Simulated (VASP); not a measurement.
# CaPb (P4/mmm) in VASP: a series of runs, part 2 of 2

VASP 6.6.1. Earlier steps stand in the parts before.

**4. Single point, PBEsol**

This run uses another cell than the first one, of 28.26 Å³/atom, 1.091 times its volume.

INCAR reads:

```
ALGO     = Normal         # electronic algorithm
EDIFF    = 1E-6           # SCF threshold, eV
ENCUT    = 520            # plane-wave cutoff, eV
GGA      = PS             # functional
ISIF     = 2              # what is computed and relaxed
ISMEAR   = 0              # smearing method
LASPH    = T              # aspherical terms in the spheres
LCHARG   = T              # write CHGCAR
LELF     = T              # ELF
LREAL    = F              # projectors in reciprocal space
LVHAR    = T            
LWAVE    = F              # write WAVECAR
NBANDS   = 19             # bands
NELM     = 100            # most SCF steps
PREC     = Accurate       # precision mode
SIGMA    = 0.02           # smearing width, eV
```

KPOINTS reads:

```
k-points
0
Gamma
  8 8 6
```

POSCAR reads:

```
CaPb
1.0
    3.5184362531      0.0000000000      0.0000000000
    0.0000000000      3.5184362531      0.0000000000
    0.0000000000      0.0000000000      4.5649684144
Ca Pb
1 1
Direct
    0.0000000000      0.0000000000      0.0000000000
    0.5000000000      0.5000000000      0.5000000000
```

Potentials or basis: VASP PAW PBE potentials, release 64 (Ca_sv, Pb_d).

Started as:

```
cat potpaw_PBE.64/Ca_sv/POTCAR potpaw_PBE.64/Pb_d/POTCAR > POTCAR
mpirun -np 1 vasp_std > vasp.out
```

OUTCAR:

```text
EDIFF = 1E-6
   ENCUT = 520
   GGA = PS
   ISIF = 2
   ISMEAR = 0
   LASPH = T
   LREAL = F
   NELM = 100
   PREC = Accurate

 ion  position               nearest neighbor table
   1  0.000  0.000  0.000-   2 3.38   2 3.38   2 3.38   2 3.38   2 3.38   2 3.38   2 3.38   2 3.38

   2  0.500  0.500  0.500-   1 3.38   1 3.38   1 3.38   1 3.38   1 3.38   1 3.38   1 3.38   1 3.38

  LATTYP: Found a simple tetragonal cell.
 ALAT       =     3.5184362531
 C/A-ratio  =     1.2974424108

  Lattice vectors:

 A1 = (   3.5184362531,   0.0000000000,   0.0000000000)
 A2 = (   0.0000000000,   3.5184362531,   0.0000000000)
 A3 = (   0.0000000000,   0.0000000000,   4.5649684144)

Analysis of symmetry for initial positions (statically):
=====================================================================
 Subroutine PRICEL returns:
 Original cell was already a primitive cell.

 Routine SETGRP: Setting up the symmetry group for a
 simple tetragonal supercell.

 Subroutine GETGRP returns: Found 16 space group operations
 (whereof 16 operations were pure point group operations)
[... 162 lines left out ...]
  free energy    TOTEN  =        -7.27348220 eV

  energy without entropy =       -7.27316290  energy(sigma->0) =       -7.27332255

 E-fermi :   5.7143     XC(G=0):  -9.9100

 val. band max:        5.6960288683   @ k =   0.3750   0.2500   0.0000
 cond. band min:       5.7198890981   @ k =   0.3750   0.2500   0.0000
 fundamental gap:      0.0238602299
 Fermi energy:         5.7143480215

 k-point     1 :       0.0000    0.0000    0.0000
  band No.  band energies     occupation
      1     -35.5582      2.00000
      2     -16.6401      2.00000
      3     -16.5836      2.00000
      4     -16.5836      2.00000
      5     -11.0258      2.00000
      6     -10.8540      2.00000
[... 505 lines left out ...]
      6     -10.8609      2.00000
[... 11 lines left out ...]
     18      11.6479      0.00000
     19      11.6686      0.00000

 [... further k-points ...]

------------------------ aborting loop because EDIFF is reached ----------------------------------------

  FORCE on cell =-STRESS in cart. coord.  units (eV):
  Direction    XX          YY          ZZ          XY          YZ          ZX
  --------------------------------------------------------------------------------------
  -------------------------------------------------------------------------------------
  Total        0.1868921      0.1868921      0.0043090      0.0000000      0.0000000     -0.0000000
  in kB        5.2986392      5.2986392      0.1221654      0.0000000      0.0000000     -0.0000000
  external PRESSURE =       3.5731479 kB  Pullay stress =       0.0000000 kB

 VOLUME and BASIS-vectors are now :
 -----------------------------------------------------------------------------
  energy-cutoff  :      520.00
  volume of cell :       56.51
      direct lattice vectors                 reciprocal lattice vectors
     3.518436253  0.000000000  0.000000000     0.284217172  0.000000000  0.000000000
     0.000000000  3.518436253  0.000000000     0.000000000  0.284217172  0.000000000
     0.000000000  0.000000000  4.564968414     0.000000000  0.000000000  0.219059566

 POSITION                                       TOTAL-FORCE (eV/Angst)
 -----------------------------------------------------------------------------------
      0.00000      0.00000      0.00000         0.000000      0.000000      0.000000
      1.75922      1.75922      2.28248         0.000000      0.000000      0.000000
 -----------------------------------------------------------------------------------
    total drift:                                0.000000      0.000000      0.000000

  FREE ENERGIE OF THE ION-ELECTRON SYSTEM (eV)
  ---------------------------------------------------
  free  energy   TOTEN  =        -7.2734821964 eV

  energy  without entropy=       -7.2731628968  energy(sigma->0) =       -7.27332255
```

stdout:

```text
POSCAR found type information on POSCAR CaPb
 POSCAR found :  2 types and       2 ions
 scaLAPACK will be used
 -----------------------------------------------------------------------------
|                                                                             |
|                                                                             |
|     You enforced a specific xc type in the INCAR file but a different       |
|     I HOPE YOU KNOW WHAT YOU ARE DOING!                                     |
|                                                                             |
 -----------------------------------------------------------------------------

 LDA part: xc-table for (Slater+PW92), standard interpolation
 POSCAR, INCAR and KPOINTS ok, starting setup
 FFT: planning ... GRIDC
 FFT: planning ... GRID_SOFT
 FFT: planning ... GRID
 WAVECAR not read
 entering main loop
```

Wall time 34 s (1 thread of Intel Xeon Platinum 8488C (Sapphire Rapids), shared host); peak memory 0.21 GiB.

What came out:

```
Free energy            : -7.2735 eV
Pressure               : 0.4 GPa
Band gap on the k mesh : none (metal or under the smearing width)
```

Stress tensor (GPa, compression positive):
```
0.53 0.00 0.00
0.00 0.53 0.00
0.00 0.00 0.01
```

Caveat: the PAW data sets were made with another functional, which shifts forces and pressure a little. The run has no spin-orbit coupling, so splittings on Pb are missing.

**5. Single point, PBEsol**

This run uses another cell than the first one, of 29.43 Å³/atom, 1.136 times its volume.

INCAR reads:

```
SYSTEM = CaPb
PREC = Accurate
ENCUT = 520
EDIFF = 1E-6
ISMEAR = 0
SIGMA = 0.02
LREAL = .FALSE.
LASPH = .TRUE.
NELM = 100
ALGO = Normal
ISIF = 2
LWAVE = .FALSE.
LCHARG = .FALSE.
GGA = PS
NBANDS = 19
```

KPOINTS reads:

```
Automatic mesh
0
G
  8 8 6
  0 0 0
```

POSCAR reads:

```
CaPb
1.0
    3.5666400000      0.0000000000      0.0000000000
    0.0000000000      3.5666400000      0.0000000000
    0.0000000000      0.0000000000      4.6275100000
Ca Pb
1 1
Direct
    0.0000000000      0.0000000000      0.0000000000
    0.5000000000      0.5000000000      0.5000000000
```

Potentials or basis: VASP PAW PBE potentials, release 64 (Ca_sv, Pb_d).

Started as:

```
cat potpaw_PBE.64/Ca_sv/POTCAR potpaw_PBE.64/Pb_d/POTCAR > POTCAR
mpirun -np 1 vasp_std > vasp.out
```

OUTCAR:

```text
SYSTEM = CaPb
   PREC = Accurate
   ENCUT = 520
   EDIFF = 1E-6
   ISMEAR = 0
   LREAL = .FALSE.
   LASPH = .TRUE.
   NELM = 100
   ISIF = 2
   GGA = PS

 ion  position               nearest neighbor table
   1  0.000  0.000  0.000-   2 3.42   2 3.42   2 3.42   2 3.42   2 3.42   2 3.42   2 3.42   2 3.42

   2  0.500  0.500  0.500-   1 3.42   1 3.42   1 3.42   1 3.42   1 3.42   1 3.42   1 3.42   1 3.42

  LATTYP: Found a simple tetragonal cell.
 ALAT       =     3.5666400000
 C/A-ratio  =     1.2974424108

  Lattice vectors:

[... 718 lines left out ...]

  FORCE on cell =-STRESS in cart. coord.  units (eV):
  Direction    XX          YY          ZZ          XY          YZ          ZX
  --------------------------------------------------------------------------------------
  -------------------------------------------------------------------------------------
  Total       -0.3443085     -0.3443085     -0.6138789      0.0000000     -0.0000000      0.0000000
  in kB       -9.3711387     -9.3711387    -16.7081114      0.0000000     -0.0000000      0.0000000
  external PRESSURE =     -11.8167963 kB  Pullay stress =       0.0000000 kB

 VOLUME and BASIS-vectors are now :
 -----------------------------------------------------------------------------
  energy-cutoff  :      520.00
  volume of cell :       58.87
      direct lattice vectors                 reciprocal lattice vectors
     3.566640000  0.000000000  0.000000000     0.280375928  0.000000000  0.000000000
     0.000000000  3.566640000  0.000000000     0.000000000  0.280375928  0.000000000
     0.000000000  0.000000000  4.627510000     0.000000000  0.000000000  0.216098939

 POSITION                                       TOTAL-FORCE (eV/Angst)
 -----------------------------------------------------------------------------------
      0.00000      0.00000      0.00000         0.000000      0.000000      0.000000
      1.78332      1.78332      2.31376         0.000000      0.000000      0.000000
 -----------------------------------------------------------------------------------
    total drift:                                0.000000      0.000000      0.000000

  FREE ENERGIE OF THE ION-ELECTRON SYSTEM (eV)
  ---------------------------------------------------
  free  energy   TOTEN  =        -7.2680237175 eV

  energy  without entropy=       -7.2678305741  energy(sigma->0) =       -7.26792715
```

stdout:

```text
POSCAR found type information on POSCAR CaPb
 POSCAR found :  2 types and       2 ions
 scaLAPACK will be used
 -----------------------------------------------------------------------------
|                                                                             |
|                                                                             |
|     You enforced a specific xc type in the INCAR file but a different       |
|     I HOPE YOU KNOW WHAT YOU ARE DOING!                                     |
|                                                                             |
 -----------------------------------------------------------------------------

 LDA part: xc-table for (Slater+PW92), standard interpolation
 POSCAR, INCAR and KPOINTS ok, starting setup
 FFT: planning ... GRIDC
 FFT: planning ... GRID_SOFT
 FFT: planning ... GRID
 WAVECAR not read
 entering main loop
```

Wall time 49 s (1 thread of Intel Xeon Platinum 8488C (Sapphire Rapids), shared host); peak memory 0.21 GiB.

What came out:

```yaml
Free_energy: -7.2680 eV
Pressure: -1.2 GPa
Band_gap_on_the_k_mesh: none (metal or under the smearing width)
```

Caveat: the PAW data sets were made with another functional, which shifts forces and pressure a little. Spin-orbit coupling is left out, which matters for the levels of Pb.

**6. Single point, PBEsol**

This run uses another cell than the first one, of 30.61 Å³/atom, 1.182 times its volume.

INCAR reads:

```
PREC = Accurate
ENCUT = 520
EDIFF = 1E-7
ISMEAR = 0
SIGMA = 0.02
LREAL = F
LASPH = T
NELM = 80
ALGO = Normal
ISIF = 2
LWAVE = F
LCHARG = T
GGA = PS
LELF = T
LVHAR = T
NBANDS = 19
```

KPOINTS reads:

```
Automatic mesh
0
Gamma
  8 8 6
```

POSCAR reads:

```
CaPb
1.0
    3.6135748560      0.0000000000      0.0000000000
    0.0000000000      3.6135748560      0.0000000000
    0.0000000000      0.0000000000      4.6884052728
Ca Pb
1 1
Direct
    0.0000000000      0.0000000000      0.0000000000
    0.5000000000      0.5000000000      0.5000000000
```

Potentials or basis: VASP PAW PBE potentials, release 64 (Ca_sv, Pb_d).

Started as:

```
cat potpaw_PBE.64/Ca_sv/POTCAR potpaw_PBE.64/Pb_d/POTCAR > POTCAR
mpirun -np 1 vasp_std > vasp.out
```

Wall time 46 s (1 thread of Intel Xeon Platinum 8488C (Sapphire Rapids), shared host); peak memory 0.21 GiB.

The run converged. Its results:

| Property | Result |
| --- | --- |
| Free energy | -7.2422 eV |
| Pressure | -2.4 GPa |
| Band gap on the k mesh | none (metal or under the smearing width) |

Stress tensor (GPa, compression positive):
```
-2.17  0.00  0.00
 0.00 -2.17  0.00
 0.00  0.00 -2.94
```

Levels at points of the mesh, in eV from the Fermi level:
```csv
k point,band 10,band 11,band 12,band 13,band 14,band 15
"(0.00, 0.00, 0.00)",-9.88,-0.72,-0.14,1.12,3.16,3.16
"(0.50, 0.00, 0.00)",-8.25,-3.81,-0.66,1.34,2.28,3.28
"(0.50, 0.50, 0.00)",-7.03,-1.78,-1.78,1.10,1.83,2.04
"(0.00, 0.00, 0.50)",-9.34,-4.16,1.20,1.92,1.92,2.69
"(0.50, 0.00, 0.50)",-8.13,-2.81,-1.86,0.09,3.07,3.36
"(0.50, 0.50, 0.50)",-6.61,-2.08,-2.08,-1.64,3.15,3.16
```

Caveat: the PAW data sets were made with another functional, which shifts forces and pressure a little. Spin-orbit coupling is left out, which matters for the levels of Pb.

**7. Summary**

```tsv
cell	gap on the mesh (eV)	pressure (GPa)
P4/mmm, 25.9 Å³/atom	none	4.6
P4/mmm, 27.08 Å³/atom	none	2.3
P4/mmm, 28.26 Å³/atom	none	0.4
P4/mmm, 29.43 Å³/atom	none	-1.2
P4/mmm, 30.61 Å³/atom	none	-2.4
```

Alike in all rows: task single point; level PBEsol; potentials or basis VASP PAW PBE potentials, release 64 (Ca_sv, Pb_d); no spin polarisation; k mesh 8 × 8 × 6; cutoff (eV) 520; smearing gaussian 0.02 eV.

Every run on the cell as given and a fine mesh finds a metal.

Caveats: the PAW data sets were made with another functional, which shifts forces and pressure a little.

Total energies depend on the potentials used, so only differences within one code and one set of settings carry meaning.
